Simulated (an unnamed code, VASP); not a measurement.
# Cross-check of AlH3O3 (Bayerite) between VASP and the unnamed code

One calculation is typed for both programs; each brings its own data sets and cutoff. How far apart do they land?

Method: plane waves, with VASP 6.6.1 beside it; single point at LDA, in the unnamed code.

### 1. Starting point

It takes space group P2_1/c (No. 14, monoclinic). The conventional cell has a = 4.713 Å, b = 8.671 Å, c = 5.062 Å, α = 90.00°, β = 90.27°, γ = 90.00°. Nearest to Al lie 6 O at 1.74 to 2.06 Å and 1 H at 1.79 Å. Nearest to O lie 1 H at 0.77 Å and 2 Al at 1.92 to 1.98 Å. Nearest to O lie 1 H at 0.82 Å and 2 Al at 1.90 Å. Nearest to O lie 2 H at 0.98 to 1.93 Å and 2 Al at 1.74 to 2.06 Å. H has 1 O at 0.77 Å nearest. Nearest to H lie 1 O at 0.82 Å and 1 Al at 1.79 Å. Farther neighbours and most contacts between anions are not listed.

### 2. The unnamed code: single point, LDA

The unnamed code runs on its default PAW (the set named soft_2) files.

A single point gives forces, pressure and levels at one fixed geometry, so differences don't come from the geometry; what else differs is listed under the comparison.

File input.yaml:

```yaml
crystal:
  lattice:
    - [4.713, 0.0, 0.0]
    - [0.0, 8.671, 0.0]
    - [-0.0238540247, 0.0, 5.0619437952]
  atoms:
    - { symbol: Al, position: [0.985, 0.667, 0.027] }
    - { symbol: Al, position: [0.015, 0.167, 0.473] }
    - { symbol: Al, position: [0.015, 0.333, 0.973] }
    - { symbol: Al, position: [0.985, 0.833, 0.527] }
    - { symbol: O, position: [0.229, 0.808, 0.844] }
    - { symbol: O, position: [0.771, 0.308, 0.656] }
    - { symbol: O, position: [0.771, 0.192, 0.156] }
    - { symbol: O, position: [0.229, 0.692, 0.344] }
    - { symbol: O, position: [0.777, 0.676, 0.704] }
    - { symbol: O, position: [0.223, 0.176, 0.796] }
    - { symbol: O, position: [0.223, 0.324, 0.296] }
    - { symbol: O, position: [0.777, 0.824, 0.204] }
    - { symbol: O, position: [0.215, 0.489, 0.865] }
    - { symbol: O, position: [0.785, 0.989, 0.635] }
    - { symbol: O, position: [0.785, 0.511, 0.135] }
    - { symbol: O, position: [0.215, 0.011, 0.365] }
    - { symbol: H, position: [0.39, 0.81, 0.82] }
    - { symbol: H, position: [0.61, 0.31, 0.68] }
    - { symbol: H, position: [0.61, 0.19, 0.18] }
    - { symbol: H, position: [0.39, 0.69, 0.32] }
    - { symbol: H, position: [0.73, 0.9, 0.29] }
    - { symbol: H, position: [0.27, 0.4, 0.21] }
    - { symbol: H, position: [0.27, 0.1, 0.71] }
    - { symbol: H, position: [0.73, 0.6, 0.79] }
    - { symbol: H, position: [0.77, 0.02, 0.82] }
    - { symbol: H, position: [0.23, 0.52, 0.68] }
    - { symbol: H, position: [0.23, 0.98, 0.18] }
    - { symbol: H, position: [0.77, 0.48, 0.32] }
hamiltonian:
  xc: lda
  pseudopotentials: { kind: paw }
kpoints:
  mp_grid: { grid: [4, 3, 4] }
scf:
  occupations: { method: gaussian, width: 0.01 }
  n_extra_bands: 11
output:
  forces: true
  stress: true
  eigenvalues: true
```

Started as:

```console
dft run input.yaml --threads 8 --pin off --max-ram 18432MiB --backend cpu --events-out ev --progress --plain --runs-dir out
```

Numbers of over 12 decimals in the logs are rounded to 6 here.

The log of the run:

```text
scf.n_extra_bands = 11 over 48 filled bands (N_el = 96.0): the run solves 59 bands
Engine: dft, aarch64-unknown-linux-gnu
Pseudopotentials: kind: paw
Pseudopotential: Al, paw, valence charge 3, recommended cutoff 420 eV (normal), Al.paw
Pseudopotential: O, paw, valence charge 6, recommended cutoff 420 eV (normal), O.paw
Pseudopotential: H, paw, valence charge 1, recommended cutoff 420 eV (normal), H.paw
Functional definition: SPW92
  exchange = slater_x
  correlation = pw_c
Crystal: 28 atoms, lattice volume = 206.864 Å³
Basis set: ecut = 420 eV, 4067 PW (Γ)
Bands: 59, of which v1, the nominal top of the filled ones, is band 48 counted from 1 (47 counted from 0)
Symmetry: 4 space group operations
Space group: P21/c (ITA 14), of the structure as read, at distance tolerance 5.9e-5 Å
k-points: 20 of 48
Non-local potential: Al, projectors of the file, l = 0: 2, l = 1: 2, l = 2: 1
Non-local potential: O, projectors of the file, l = 0: 2, l = 1: 2, l = 2: 1
Non-local potential: H, projectors of the file, l = 0: 2, l = 1: 1
PAW form: soft (Blöchl's): semilocal exchange-correlation on the pseudo side does not see the compensation charge
PAW frozen core: Al, regenerated for the run's functional, and the local potential with it (the file was generated under x = pbe(κ = 0.804, μ = 0.219515), c = pbe(β = 0.066725))
PAW frozen core: O, regenerated for the run's functional, and the local potential with it (the file was generated under x = pbe(κ = 0.804, μ = 0.219515), c = pbe(β = 0.066725))
PAW one-centre angular grid: Al, 110 points (default); XC on 64 Gauss nodes
PAW one-centre angular grid: O, 110 points (default); XC on 64 Gauss nodes
PAW one-centre angular grid: H, 110 points (default); XC on 64 Gauss nodes
Initial density: superposition of atomic densities (neutral atoms: chi_scale 0, normalization atom), corrected by the library's trained network
Initial wavefunctions: pseudopotential atomic-orbital guess
Functional: x = slater, c = lda
SCF iter   1: F=—  HF=-8907.472455 eV  |F-HF|=—  |Δ(HF+E_count)|=         —  Δρ=1.32e-2  dr2=2.91e-1  ethr=1.77e-3  ⟨swp⟩=9.4  Hψ=6421  notcnv=0  defer=8
preconditioner: auto → Resta (q_TF=auto, 2.401 Å⁻¹)  ε∞=3.4  [insulator: Δε(μ)=5.312 eV  Ē_g=16.378 eV  σ=0.010 eV  W_gap=1.00  n_scr=46 (ndim 8)  ℏωp=25.3 eV  f_vac=0.029  D(μ)=0.00/eV (n_scr^D=0)  ε∞_Penn≈3.4]
SCF iter   2: F=—  HF=-8907.364027 eV  |F-HF|=—  |Δ(HF+E_count)|=   1.08e-1  Δρ=5.37e-3  dr2=2.99e-2  ethr=3.03e-4  ⟨swp⟩=2.2  Hψ=2166  notcnv=0  defer=120
SCF iter   3: F=—  HF=-8907.350225 eV  |F-HF|=—  |Δ(HF+E_count)|=   1.38e-2  Δρ=1.95e-3  dr2=5.93e-3  ethr=3.12e-5  ⟨swp⟩=2.2  Hψ=1854  notcnv=0  defer=120
SCF iter   4: F=—  HF=-8907.348691 eV  |F-HF|=—  |Δ(HF+E_count)|=   1.53e-3  Δρ=4.03e-4  dr2=2.38e-4  ethr=6.18e-6  ⟨swp⟩=2.1  Hψ=2099  notcnv=0  defer=120
SCF iter   5: F=—  HF=-8907.348711 eV  |F-HF|=—  |Δ(HF+E_count)|=   1.96e-5  Δρ=2.59e-4  dr2=9.78e-5  ethr=2.48e-7  ⟨swp⟩=3.2  Hψ=2516  notcnv=0  defer=120
SCF iter   6: F=—  HF=-8907.348772 eV  |F-HF|=—  |Δ(HF+E_count)|=   6.08e-5  Δρ=7.48e-5  dr2=8.27e-6  ethr=1.02e-7  ⟨swp⟩=2.1  Hψ=1919  notcnv=0  defer=120
SCF iter   7: F=—  HF=-8907.348770 eV  |F-HF|=—  |Δ(HF+E_count)|=   2.16e-6  Δρ=1.81e-5  dr2=6.18e-7  ethr=8.62e-9  ⟨swp⟩=3.4  Hψ=2822  notcnv=0  defer=120
SCF iter   8: F=-8907.348770 eV  HF=-8907.348770 eV  |F-HF|=4.28e-8  |Δ(HF+E_count)|=   1.15e-8  Δρ=6.25e-6  dr2=7.15e-8  ethr=1.04e-10  ⟨swp⟩=15.7  Hψ=6577  notcnv=0
SCF 1 converged in 8 iterations: F = -8907.348770 eV  dr2 = 7.15e-8
  greatest PAW one-centre occupation: 0.866 electrons in one spin orbital (limit 2), on the O atom at site 7 (counted from 0), in its partial waves of l = 0
SCF converged after 8 iterations
Free energy (F): -8907.348770 eV
Harris-Foulkes:  -8907.348770 eV  (|F-HF|=4.28e-8)
Internal energy: -8907.348770 eV  (E = F + TS)
E sigma→0 (E₀):  -8907.348770 eV
Fermi energy:    5.141585 eV
--- Per-component energies (eV) ---
  E_band       = -444.563136
  E_kinetic    = 2428.246582
  E_local      = -5468.681134  (includes V_loc(G=0)·N_el)
  E_nonlocal   = 681.125884
  E_hartree    = 1895.280323
  E_xc         = -1140.643812
  E_vxc        = -1384.321886  (∫ρ·V_xc dr)
  E_paw        = -3567.537681  (= ΣΔE_a)
  E_vpaw       = -491.491988  (= ΣTr[D̂ρ^β])
  E_aug_tail   = 0.012087  (compensation charges beyond the density's cutoff)
  E_ewald      = -3736.536942
  E_core_change = 1.385924  (= ΣΔE_core)
  E_smearing   = -0.000000  (= −TS)
  E_closure    = -0.000000  (closes the sum)
  Σ components = -8907.348770   (vs F -8907.348770, Δ=0.00e0)
--- Forces (eV/Å), atoms counted from 1 ---
  atom   1  Al     3.08101227     2.40821924     0.77670576
  atom   2  Al    -3.08101227     2.40821924    -0.77670576
  atom   3  Al    -3.08101227    -2.40821924    -0.77670576
  atom   4  Al     3.08101227    -2.40821924     0.77670576
  atom   5  O    -21.79803359     0.11645156     2.71958483
  atom   6  O     21.79803359     0.11645156    -2.71958483
  atom   7  O     21.79803359    -0.11645156    -2.71958483
  atom   8  O    -21.79803359    -0.11645156     2.71958483
  atom   9  O      4.01196706    10.67339678    -5.58042354
  atom  10  O     -4.01196706    10.67339678     5.58042354
  atom  11  O     -4.01196706   -10.67339678     5.58042354
  atom  12  O      4.01196706   -10.67339678    -5.58042354
  atom  13  O      0.17224887     1.40432047     0.12113410
  atom  14  O     -0.17224887     1.40432047    -0.12113410
  atom  15  O     -0.17224887    -1.40432047    -0.12113410
  atom  16  O      0.17224887    -1.40432047     0.12113410
  atom  17  H     20.57466907     0.06260052    -3.07851697
  atom  18  H    -20.57466907     0.06260052     3.07851697
  atom  19  H    -20.57466907    -0.06260052     3.07851697
  atom  20  H     20.57466907    -0.06260052    -3.07851697
  atom  21  H     -5.10114160    10.88992944     4.83974040
  atom  22  H      5.10114160    10.88992944    -4.83974040
  atom  23  H      5.10114160   -10.88992944    -4.83974040
  atom  24  H     -5.10114160   -10.88992944     4.83974040
  atom  25  H     -0.16305937    -0.08814622     0.31139724
  atom  26  H      0.16305937    -0.08814622    -0.31139724
  atom  27  H      0.16305937     0.08814622    -0.31139724
  atom  28  H     -0.16305937     0.08814622     0.31139724
  max |Σ_I F_I| component: 3.55e-15 eV/Å
--- Stress (GPa, compression-positive) ---
       51.828362      -0.000000      -8.978663
       -0.000000      18.430720       0.000000
       -8.978662       0.000000       3.856630
  P = ⅓ Tr σ = 24.7052 GPa (247.052 kbar)
--- Band table (eV; the first three rows and the last of 20) ---
  k-point 0: bands = [... 44 lower, 2.0831, 2.2807, 2.3437, 2.4313, 7.8518, 9.9008, 10.9764, 11.2681, ... 7 higher]
  k-point 1: bands = [... 44 lower, 2.0548, 2.1388, 2.2927, 2.3348, 8.5965, 10.0976, 11.3708, 11.5492, ... 7 higher]
  k-point 2: bands = [... 44 lower, 2.1438, 2.1438, 2.1924, 2.1924, 10.0851, 10.0851, 10.9673, 10.9673, ... 7 higher]
  k-point 19: bands = [... 44 lower, 2.1070, 2.1070, 2.1767, 2.1767, 10.7026, 10.7026, 11.2750, 11.2750, ... 7 higher]
```

It took 3.1 s on 8 threads of Arm Neoverse V2, shared host; peak memory 0.92 GiB; 22 s of CPU time.

The run ends at a pressure of 24.71 GPa, with forces up to 22 eV/Å.

(Continued in part 2 of 2.)

[Lines on the potential files, build, host, timing and source positions are cut from VASP's logs without a mark.]

[Logs are printed without paths, hosts, clocks, repeated set-up lines and the standing remarks that a program may print on its own settings, such as how far it seeks lower states.]

[Hosts, paths, dates, database ids (printed as entryN), source tags and the programs' standing remarks are cut or masked in the printed files.]
